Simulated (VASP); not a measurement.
Cs2S3, 10 atoms in the cell. Symmetry: Cmc2_1, No. 36, orthorhombic system. The conventional cell has a = 7.864 Å, b = 11.162 Å, c = 8.401 Å, α = 90.00°, β = 90.00°, γ = 90.00°. Cs (site symmetry m) has 7 S at 3.42 to 3.72 Å as nearest neighbours. Cs (site symmetry m) has 7 S at 3.49 to 3.76 Å as nearest neighbours. S (site symmetry 1) has 1 S at 2.10 Å as nearest neighbours. Around S (site symmetry m) lie 2 S at 2.10 Å. The cell comes from a database or a generator and needn't be the stable form of this composition.

| Property | Result |
| --- | --- |
| Program | VASP 6.6.1 |
| Task | single point |
| Functional | PBE |
| Potentials or basis | VASP PAW PBE potentials, release 64 (Cs_sv, S) |
| Cutoff | 520 eV |
| k mesh | 4 × 4 × 4 |
| Occupations | gaussian, width 0.02 eV |
| Spin | no spin polarisation |
| Dipole correction | no |
| Further INCAR settings | ALGO = Fast; EDIFF = 1e-07; NBANDS = 47 |

Potentials or basis: VASP PAW PBE potentials, release 64 (Cs_sv, S).

Launch:

```console
$ cat potpaw_PBE.64/Cs_sv/POTCAR potpaw_PBE.64/S/POTCAR > POTCAR
$ mpirun -np 1 vasp_std > vasp.out
```

Hardware: 1 thread of Intel(R) Xeon(R) 6975P-C (Granite Rapids) (shared host).

Problem. How long does it take, and how much memory?

Solution. Wall time 5.5 min on 1 thread of Intel(R) Xeon(R) 6975P-C (Granite Rapids), on a shared host, peak memory 0.6 GiB. Counts: scf iterations 19, k points 21.
